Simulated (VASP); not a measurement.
# YTl (Pm-3m) in VASP: notebook, part 2 of 2

VASP 6.6.1. Earlier steps stand in the parts before.

## Step 3: Single point, PBEsol

This run uses another cell than the first one, of 24.41 Å³/atom, 1.028 times its volume.

Contents of INCAR:

```
SYSTEM = YTl
PREC = Accurate ; ENCUT = 520
EDIFF = 1E-7 ; ISMEAR = 1
SIGMA = 0.1 ; LREAL = .False.
LASPH = .True. ; NELM = 60
ALGO = Normal ; ISIF = 2
LWAVE = .False. ; LCHARG = .False.
GGA = PS ; NBANDS = 19
```

Contents of KPOINTS:

```
regular mesh
0
Gamma
  8 8 8
  0 0 0
```

Contents of POSCAR:

```
YTl
1.0
    3.6547777733      0.0000000000      0.0000000000
    0.0000000000      3.6547777733      0.0000000000
    0.0000000000      0.0000000000      3.6547777733
Y Tl
1 1
Direct
    0.5000000000      0.5000000000      0.5000000000
    0.0000000000      0.0000000000      0.0000000000
```

Potentials or basis: VASP PAW PBE potentials, release 64 (Y_sv, Tl_d).

Run with:

```sh
> cat potpaw_PBE.64/Y_sv/POTCAR potpaw_PBE.64/Tl_d/POTCAR > POTCAR
> mpirun -np 1 vasp_std > vasp.out
```

OUTCAR:

```text
SYSTEM = YTl
   PREC = Accurate
   ENCUT = 520
   EDIFF = 1E-7
   ISMEAR = 1
   LREAL = .False.
   LASPH = .True.
   NELM = 60
   ISIF = 2
   GGA = PS

 ion  position               nearest neighbor table
   1  0.500  0.500  0.500-   2 3.17   2 3.17   2 3.17   2 3.17   2 3.17   2 3.17   2 3.17   2 3.17

   2  0.000  0.000  0.000-   1 3.17   1 3.17   1 3.17   1 3.17   1 3.17   1 3.17   1 3.17   1 3.17

  LATTYP: Found a simple cubic cell.
 ALAT       =     3.6547777733

  Lattice vectors:

 A1 = (   3.6547777733,   0.0000000000,   0.0000000000)
[... 717 lines left out ...]

  FORCE on cell =-STRESS in cart. coord.  units (eV):
  Direction    XX          YY          ZZ          XY          YZ          ZX
  --------------------------------------------------------------------------------------
  -------------------------------------------------------------------------------------
  Total        1.4721677      1.4721677      1.4721677      0.0000000      0.0000000      0.0000000
  in kB       48.3153301     48.3153301     48.3153301      0.0000000      0.0000000      0.0000000
  external PRESSURE =      48.3153301 kB  Pullay stress =       0.0000000 kB

 VOLUME and BASIS-vectors are now :
 -----------------------------------------------------------------------------
  energy-cutoff  :      520.00
  volume of cell :       48.82
      direct lattice vectors                 reciprocal lattice vectors
     3.654777773  0.000000000  0.000000000     0.273614447  0.000000000  0.000000000
     0.000000000  3.654777773  0.000000000     0.000000000  0.273614447  0.000000000
     0.000000000  0.000000000  3.654777773     0.000000000  0.000000000  0.273614447

 POSITION                                       TOTAL-FORCE (eV/Angst)
 -----------------------------------------------------------------------------------
      1.82739      1.82739      1.82739         0.000000      0.000000      0.000000
      0.00000      0.00000      0.00000         0.000000      0.000000      0.000000
 -----------------------------------------------------------------------------------
    total drift:                               -0.000000      0.000000      0.000000

  FREE ENERGIE OF THE ION-ELECTRON SYSTEM (eV)
  ---------------------------------------------------
  free  energy   TOTEN  =       -10.3384826971 eV

  energy  without entropy=      -10.3371853807  energy(sigma->0) =      -10.33805026
```

OSZICAR:

```text
N       E                     dE             d eps       ncg     rms          rms(c)
DAV:   1     0.107564609158E+03    0.10756E+03   -0.12752E+04  1354   0.122E+03
DAV:   2    -0.561148169819E+01   -0.11318E+03   -0.11117E+03  1468   0.281E+02
DAV:   3    -0.107173029021E+02   -0.51058E+01   -0.50552E+01  2224   0.403E+01
DAV:   4    -0.108166882082E+02   -0.99385E-01   -0.99238E-01  1556   0.469E+00
DAV:   5    -0.108184430866E+02   -0.17549E-02   -0.17547E-02  1610   0.522E-01    0.284E+01
DAV:   6    -0.104253961724E+02    0.39305E+00   -0.44756E-01  1458   0.453E+00    0.180E+01
DAV:   7    -0.103545971813E+02    0.70799E-01   -0.62114E-01  1636   0.488E+00    0.240E+00
DAV:   8    -0.103394873731E+02    0.15110E-01   -0.12597E-01  1449   0.231E+00    0.101E+00
DAV:   9    -0.103384742771E+02    0.10131E-02   -0.50644E-03  1474   0.443E-01    0.129E-01
DAV:  10    -0.103385035927E+02   -0.29316E-04   -0.42231E-04  1592   0.122E-01    0.272E-01
DAV:  11    -0.103384820624E+02    0.21530E-04   -0.11002E-04  1463   0.639E-02    0.576E-03
DAV:  12    -0.103384830551E+02   -0.99271E-06   -0.76254E-06  1700   0.158E-02    0.216E-02
DAV:  13    -0.103384827457E+02    0.30940E-06   -0.70171E-07  1465   0.492E-03    0.466E-03
DAV:  14    -0.103384826971E+02    0.48607E-07   -0.33031E-08   849   0.110E-03
   1 F= -.10338483E+02 E0= -.10338050E+02  d E =-.129732E-02
```

Wall time 14 s (1 thread of Intel Xeon 6975P-C (Granite Rapids), shared host); peak memory 0.19 GiB.

Results:

| Property | Result |
| --- | --- |
| Free energy | -10.3385 eV |
| Pressure | 4.8 GPa |
| Band gap on the k mesh | none (metal or under the smearing width) |

Levels at points of the mesh, in eV from the Fermi level:
| k point | band 9 | band 10 | band 11 | band 12 | band 13 | band 14 | band 15 | band 16 |
| --- | --- | --- | --- | --- | --- | --- | --- | --- |
| (0.00, 0.00, 0.00) | -11.50 | -9.38 | -0.11 | -0.11 | 3.40 | 3.40 | 3.40 | 3.90 |
| (0.50, 0.00, 0.00) | -11.47 | -6.95 | -4.32 | -0.03 | 0.66 | 0.66 | 3.74 | 4.99 |
| (0.50, 0.50, 0.00) | -11.23 | -6.50 | -1.42 | -1.42 | 0.03 | 2.66 | 2.66 | 4.82 |
| (0.50, 0.50, 0.50) | -11.22 | -4.17 | -2.72 | -2.72 | -2.72 | 4.79 | 4.79 | 4.79 |

Caveat: the PAW data sets were made with another functional, which shifts forces and pressure a little. Spin-orbit coupling is left out, which matters for the levels of Tl.

## Step 4: Single point, PBEsol

This run uses another cell than the first one, of 25.07 Å³/atom, 1.056 times its volume.

Contents of INCAR:

```
SYSTEM = YTl
PREC = Accurate ; ENCUT = 520
EDIFF = 1E-6 ; ISMEAR = 1
SIGMA = 0.1 ; LREAL = .False.
LASPH = .True. ; NELM = 80
ALGO = Normal ; ISIF = 2
LWAVE = .False. ; LCHARG = .False.
GGA = PS ; NBANDS = 19
```

Contents of KPOINTS:

```
Automatic mesh
0
Gamma
  8 8 8
  0 0 0
```

Contents of POSCAR:

```
YTl
1.0
    3.6874114444      0.0000000000      0.0000000000
    0.0000000000      3.6874114444      0.0000000000
    0.0000000000      0.0000000000      3.6874114444
Y Tl
1 1
Direct
    0.5000000000      0.5000000000      0.5000000000
    0.0000000000      0.0000000000      0.0000000000
```

Run with:

```sh
> cat potpaw_PBE.64/Y_sv/POTCAR potpaw_PBE.64/Tl_d/POTCAR > POTCAR
> mpirun -np 1 vasp_std > vasp.out
```

Wall time 12 s (1 thread of Intel Xeon 6975P-C (Granite Rapids), shared host); peak memory 0.19 GiB.

It converged, with:

```yaml
Free_energy: -10.3696 eV
Pressure: 2.6 GPa
Band_gap_on_the_k_mesh: none (metal or under the smearing width)
```

Levels at points of the mesh, in eV from the Fermi level:
```csv
k point,band 9,band 10,band 11,band 12,band 13,band 14,band 15,band 16
"(0.00, 0.00, 0.00)",-11.48,-9.27,-0.11,-0.11,3.29,3.29,3.29,3.78
"(0.50, 0.00, 0.00)",-11.45,-6.93,-4.27,-0.01,0.64,0.64,3.63,4.83
"(0.50, 0.50, 0.00)",-11.22,-6.45,-1.43,-1.43,-0.01,2.57,2.57,4.60
"(0.50, 0.50, 0.50)",-11.21,-4.23,-2.65,-2.65,-2.65,4.61,4.61,4.61
```

Caveat: the PAW data sets were made with another functional, which shifts forces and pressure a little.

## Step 5: Overview

| cell | gap on the mesh (eV) | pressure (GPa) |
| --- | --- | --- |
| Pm-3m, 23.75 Å³/atom | none | 7.3 |
| Pm-3m, 24.41 Å³/atom | none | 4.8 |
| Pm-3m, 25.07 Å³/atom | none | 2.6 |

Alike in all rows: task single point; level PBEsol; potentials or basis VASP PAW PBE potentials, release 64 (Y_sv, Tl_d); no spin polarisation; k mesh 8 × 8 × 8; cutoff (eV) 520; smearing methfessel-paxton 0.1 eV.

Every run on the cell as given and a fine mesh finds a metal.

Caveats: the PAW data sets were made with another functional, which shifts forces and pressure a little.

Absolute energies hang on the potentials; compare differences alone.
